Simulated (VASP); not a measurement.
# NaCdCl3 (Pm-3m) in VASP: single point with PBE

Aim: the single point of NaCdCl3 with PBE.

Everything below comes from runs of VASP 6.6.1. Logs are shortened: lines on timing, memory, paths and dates and some standing lists are left out, and cuts for length are marked.

**1. The cell of the first run**

The structure is cubic, space group Pm-3m (No. 221). Conventional cell: a = 5.224 Å, b = 5.224 Å, c = 5.224 Å, α = 90.00°, β = 90.00°, γ = 90.00°. Within 4.9 Å of Na (site symmetry m-3m) lie 12 Cl at 3.69 Å and 8 Cd at 4.52 Å. Cd (site symmetry m-3m) has 6 Cl at 2.61 Å within 3.4 Å. Within 3.4 Å of Cl (site symmetry 4/mmm) lie 2 Cd at 2.61 Å.

**2. Single point, PBE**

Input file INCAR:

```
SYSTEM = NaCdCl3
ALGO = Normal
EDIFF = 1E-6
ENCUT = 520
GGA = PE
ISIF = 2
ISMEAR = 0
LASPH = .True.
LCHARG = .False.
LREAL = .False.
LWAVE = .False.
NBANDS = 28
NELM = 100
PREC = Accurate
SIGMA = 0.02
```

Input file KPOINTS:

```
k-points
0
Gamma
  6 6 6
  0 0 0
```

Input file POSCAR:

```
NaCdCl3
1.0
    5.2238054851      0.0000000000      0.0000000000
    0.0000000000      5.2238054851      0.0000000000
    0.0000000000      0.0000000000      5.2238054851
Na Cd Cl
1 1 3
Direct
    0.0000000000      0.0000000000      0.0000000000
    0.5000000000      0.5000000000      0.5000000000
    0.0000000000      0.5000000000      0.5000000000
    0.5000000000      0.0000000000      0.5000000000
    0.5000000000      0.5000000000      0.0000000000
```

Potentials or basis: VASP PAW PBE potentials, release 64 (Na_pv, Cd, Cl).

Launch:

```bash
> cat potpaw_PBE.64/Na_pv/POTCAR potpaw_PBE.64/Cd/POTCAR potpaw_PBE.64/Cl/POTCAR > POTCAR
> mpirun -np 1 vasp_std > vasp.out
```

OUTCAR:

```text
SYSTEM = NaCdCl3
   EDIFF = 1E-6
   ENCUT = 520
   GGA = PE
   ISIF = 2
   ISMEAR = 0
   LASPH = .True.
   LREAL = .False.
   NELM = 100
   PREC = Accurate

 ion  position               nearest neighbor table
   1  0.000  0.000  0.000-
   2  0.500  0.500  0.500-   3 2.61   4 2.61   5 2.61   5 2.61   4 2.61   3 2.61
   3  0.000  0.500  0.500-   2 2.61   2 2.61
   4  0.500  0.000  0.500-   2 2.61   2 2.61
   5  0.500  0.500  0.000-   2 2.61   2 2.61

  LATTYP: Found a simple cubic cell.
 ALAT       =     5.2238054851

  Lattice vectors:

 A1 = (   5.2238054851,   0.0000000000,   0.0000000000)
 A2 = (   0.0000000000,   5.2238054851,   0.0000000000)
 A3 = (   0.0000000000,   0.0000000000,   5.2238054851)

Analysis of symmetry for initial positions (statically):
=====================================================================
 Subroutine PRICEL returns:
 Original cell was already a primitive cell.

 Routine SETGRP: Setting up the symmetry group for a
 simple cubic supercell.

 Subroutine GETGRP returns: Found 48 space group operations
 (whereof 48 operations were pure point group operations)
 out of a pool of 48 trial point group operations.

The static configuration has the point symmetry O_h .

Analysis of symmetry for dynamics (positions and initial velocities):
=====================================================================
 Subroutine PRICEL returns:
 Original cell was already a primitive cell.

 Routine SETGRP: Setting up the symmetry group for a
 simple cubic supercell.

 Subroutine GETGRP returns: Found 48 space group operations
 (whereof 48 operations were pure point group operations)
 out of a pool of 48 trial point group operations.

The dynamic configuration has the point symmetry O_h .

 Subroutine INISYM returns: Found 48 space group operations
 (whereof 48 operations are pure point group operations),
 and found     1 'primitive' translations

----------------------------------------------------------------------------------------

                                     Primitive cell

  volume of cell :     142.5480

  direct lattice vectors                    reciprocal lattice vectors
     5.223805485  0.000000000  0.000000000     0.191431324  0.000000000  0.000000000
     0.000000000  5.223805485  0.000000000     0.000000000  0.191431324  0.000000000
     0.000000000  0.000000000  5.223805485     0.000000000  0.000000000  0.191431324

  length of vectors
     5.223805485  5.223805485  5.223805485     0.191431324  0.191431324  0.191431324

  position of ions in fractional coordinates (direct lattice)
     0.000000000  0.000000000  0.000000000
     0.500000000  0.500000000  0.500000000
     0.000000000  0.500000000  0.500000000
     0.500000000  0.000000000  0.500000000
     0.500000000  0.500000000  0.000000000

  ion indices of the primitive-cell ions
   primitive index   ion index
                 1           1
                 2           2
                 3           3
                 4           4
                 5           5

----------------------------------------------------------------------------------------

 KPOINTS: k-points

Automatic generation of k-mesh.
 Grid dimensions read from file:
 generate k-points for:    6    6    6

 Generating k-lattice:

  Cartesian coordinates                     Fractional coordinates (reciprocal lattice)
     0.031905221  0.000000000  0.000000000     0.166666667  0.000000000  0.000000000
     0.000000000  0.031905221  0.000000000     0.000000000  0.166666667  0.000000000
     0.000000000  0.000000000  0.031905221     0.000000000  0.000000000  0.166666667

  Length of vectors
     0.031905221  0.031905221  0.031905221

  Shift w.r.t. Gamma in fractional coordinates (k-lattice)
     0.000000000  0.000000000  0.000000000

 Subroutine IBZKPT returns following result:
 ===========================================

 Found     20 irreducible k-points:

 Following reciprocal coordinates:
            Coordinates               Weight
  0.000000  0.000000  0.000000      1.000000
  0.166667  0.000000  0.000000      6.000000
  0.333333  0.000000  0.000000      6.000000
  0.500000  0.000000  0.000000      3.000000
  0.166667  0.166667  0.000000     12.000000
  0.333333  0.166667  0.000000     24.000000
[... 12 lines left out ...]
  0.500000  0.500000  0.333333      6.000000
  0.500000  0.500000  0.500000      1.000000
   k-points           NKPTS =     20   k-points in BZ     NKDIM =     20   number of bands    NBANDS=     28
   number of dos      NEDOS =    301   number of ions     NIONS =      5
   total plane-waves  NPLWV =  64000
   dimension x,y,z NGX =    40 NGY =   40 NGZ =   40
   dimension x,y,z NGXF=    80 NGYF=   80 NGZF=   80
   ions per type =               1   1   3
   NGX,Y,Z   is equivalent  to a cutoff of  12.73, 12.73, 12.73 a.u.
   NGXF,Y,Z  is equivalent  to a cutoff of  25.46, 25.46, 25.46 a.u.
 SYSTEM =  NaCdCl3
   PREC   = accura    normal or accurate (medium, high low for compatibility)
   ISTART =      0    job   : 0-new  1-cont  2-samecut
   ICHARG =      2    charge: 1-file 2-atom 10-const
   ISPIN  =      1    spin polarized calculation?
   LNONCOLLINEAR =      F non collinear calculations
   LSORBIT =      F    spin-orbit coupling
   LASPH  =      T    aspherical Exc in radial PAW
   ENCUT  =  520.0 eV  38.22 Ry    6.18 a.u.   9.71  9.71  9.71*2*pi/ulx,y,z
   NELM   =    100;   NELMIN=  2; NELMDL= -5     # of ELM steps
   EDIFF  = 0.1E-05   stopping-criterion for ELM
   LREAL  =      F    real-space projection
   EDIFFG = 0.1E-04   stopping-criterion for IOM
   NSW    =      0    number of steps for IOM
   IBRION =     -1    ionic relax: 0-MD 1-quasi-New 2-CG
   NFREE  =      0    steps in history (QN), initial steepest desc. (CG)
   ISIF   =      2    stress and relaxation
   ISYM   =      2    0-nonsym 1-usesym 2-fastsym
   POTIM  = 0.5000    time-step for ionic-motion
   TEBEG  =    0.0;   TEEND  =   0.0 temperature during run
   PSTRESS=    0.0 pullay stress
   NELECT =      40.0000    total number of electrons
   NUPDOWN=      -1.0000    fix difference up-down
   EMIN   =  10.00;   EMAX   =-10.00  energy-range for DOS
   EFERMI =   0.00;   METHOD = LEGACY
   ISMEAR =     0;   SIGMA  =   0.02  broadening in eV -4-tet -1-fermi 0-gaus
   EFERMI_NEDOS =   21; number of points for ismear=-14 and -15
   IALGO  =     38    algorithm
   IMIX   =      4    mixing-type and parameters
     AMIX     =   0.40;   BMIX     =  1.00
     AMIX_MAG =   1.60;   BMIX_MAG =  1.00
  volume/ion in A,a.u.               =      28.51       192.39
  Fermi-wavevector in a.u.,A,eV,Ry     =   1.071785  2.025381 15.629338  1.148724
  Thomas-Fermi vector in A             =   2.207536
   LORBIT       =      0    0 simple, 1 ext, 2 COOP (PROOUT), +10 PAW based schemes
   GGA     = PE    functional components
   LHFCALC =     F    Hartree Fock is set to
   AEXX    =    0.0000 exact exchange contribution
   IVDW    =     0    specifies the selected vdW correction
   LEPSILON=     F    determine dielectric tensor
   LRPA    =     F    only Hartree local field effects (RPA)
 non-spin polarized calculation
 Gauss-broadening in eV      SIGMA  =   0.02
  energy-cutoff  :      520.00
  volume of cell :      142.55
 maximum number of plane-waves:      3887
 NGX is ok and might be reduce to    40
   NGX = 19   NGY = 19   NGZ = 19

 number of electron      40.0000020 magnetization

 Free energy of the ion-electron system (eV)
  ---------------------------------------------------
  ext. energy  EPLUGINS =         0.00000000
  ---------------------------------------------------
  free energy    TOTEN  =       -13.65495585 eV

  energy without entropy =      -13.65495585  energy(sigma->0) =      -13.65495585

 E-fermi :  -0.6177     XC(G=0):  -7.7525

 val. band max:       -0.7851977467   @ k =   0.5000   0.5000   0.5000
 cond. band min:       1.0407710259   @ k =   0.0000   0.0000   0.0000
 fundamental gap:      1.8259687725
 Fermi energy:        -0.6176746597

 k-point     1 :       0.0000    0.0000    0.0000
  band No.  band energies     occupation
      1     -23.8937      2.00000
      2     -23.8937      2.00000
      3     -23.8937      2.00000
      4     -14.3611      2.00000
      5     -13.8227      2.00000
      6     -13.8227      2.00000
[... 20 lines left out ...]
     27       8.2999      0.00000
     28       9.1456      0.00000

 k-point     2 :       0.1667    0.0000    0.0000
  band No.  band energies     occupation
      1     -23.8937      2.00000
      2     -23.8936      2.00000
      3     -23.8936      2.00000
      4     -14.3228      2.00000
      5     -13.8327      2.00000
      6     -13.8216      2.00000
[... 20 lines left out ...]
     27       8.4202      0.00000
     28       9.2356      0.00000

 k-point     3 :       0.3333    0.0000    0.0000
  band No.  band energies     occupation
      1     -23.8938      2.00000
      2     -23.8936      2.00000
      3     -23.8936      2.00000
      4     -14.2367      2.00000
      5     -13.8608      2.00000
      6     -13.8193      2.00000
[... 20 lines left out ...]
     27       8.7571      0.00000
     28       8.8200      0.00000

 k-point     4 :       0.5000    0.0000    0.0000
  band No.  band energies     occupation
      1     -23.8939      2.00000
      2     -23.8936      2.00000
      3     -23.8936      2.00000
      4     -14.1855      2.00000
      5     -13.8821      2.00000
      6     -13.8182      2.00000
[... 454 lines left out ...]
     27       8.0830      0.00000
     28       8.0985      0.00000

 k-point    19 :       0.5000    0.5000    0.3333
  band No.  band energies     occupation
      1     -23.8939      2.00000
      2     -23.8939      2.00000
      3     -23.8938      2.00000
      4     -13.9025      2.00000
      5     -13.8689      2.00000
      6     -13.8689      2.00000
[... 20 lines left out ...]
     27       7.8523      0.00000
     28       8.0028      0.00000

 k-point    20 :       0.5000    0.5000    0.5000
  band No.  band energies     occupation
      1     -23.8938      2.00000
      2     -23.8938      2.00000
      3     -23.8938      2.00000
      4     -13.8672      2.00000
      5     -13.8672      2.00000
      6     -13.8672      2.00000
[... 20 lines left out ...]
     27       8.1919      0.00000
     28       8.1919      0.00000

------------------------ aborting loop because EDIFF is reached ----------------------------------------

  FORCE on cell =-STRESS in cart. coord.  units (eV):
  Direction    XX          YY          ZZ          XY          YZ          ZX
  --------------------------------------------------------------------------------------
  -------------------------------------------------------------------------------------
  Total        0.0168135      0.0168135      0.0168135     -0.0000000      0.0000000     -0.0000000
  in kB        0.1889764      0.1889764      0.1889764     -0.0000000      0.0000000     -0.0000000
  external PRESSURE =       0.1889764 kB  Pullay stress =       0.0000000 kB

 VOLUME and BASIS-vectors are now :
 -----------------------------------------------------------------------------
  energy-cutoff  :      520.00
  volume of cell :      142.55
      direct lattice vectors                 reciprocal lattice vectors
     5.223805485  0.000000000  0.000000000     0.191431324  0.000000000  0.000000000
     0.000000000  5.223805485  0.000000000     0.000000000  0.191431324  0.000000000
     0.000000000  0.000000000  5.223805485     0.000000000  0.000000000  0.191431324

 POSITION                                       TOTAL-FORCE (eV/Angst)
 -----------------------------------------------------------------------------------
      0.00000      0.00000      0.00000         0.000000      0.000000      0.000000
      2.61190      2.61190      2.61190         0.000000      0.000000      0.000000
      0.00000      2.61190      2.61190         0.000000      0.000000      0.000000
      2.61190      0.00000      2.61190         0.000000      0.000000      0.000000
      2.61190      2.61190      0.00000         0.000000      0.000000      0.000000
 -----------------------------------------------------------------------------------
    total drift:                                0.000000      0.000000     -0.000000

  FREE ENERGIE OF THE ION-ELECTRON SYSTEM (eV)
  ---------------------------------------------------
  free  energy   TOTEN  =       -13.6549558455 eV

  energy  without entropy=      -13.6549558455  energy(sigma->0) =      -13.65495585
```

It took 38 s on 1 thread of AMD EPYC 9R45 (Zen 5), shared host; peak memory 0.24 GiB.

Results:

```yaml
Free_energy: -13.6550 eV
Pressure: 0.0 GPa
Band_gap_on_the_k_mesh: 1.83 eV (least direct gap 2.52 eV)
```

A k mesh can miss the band edges.
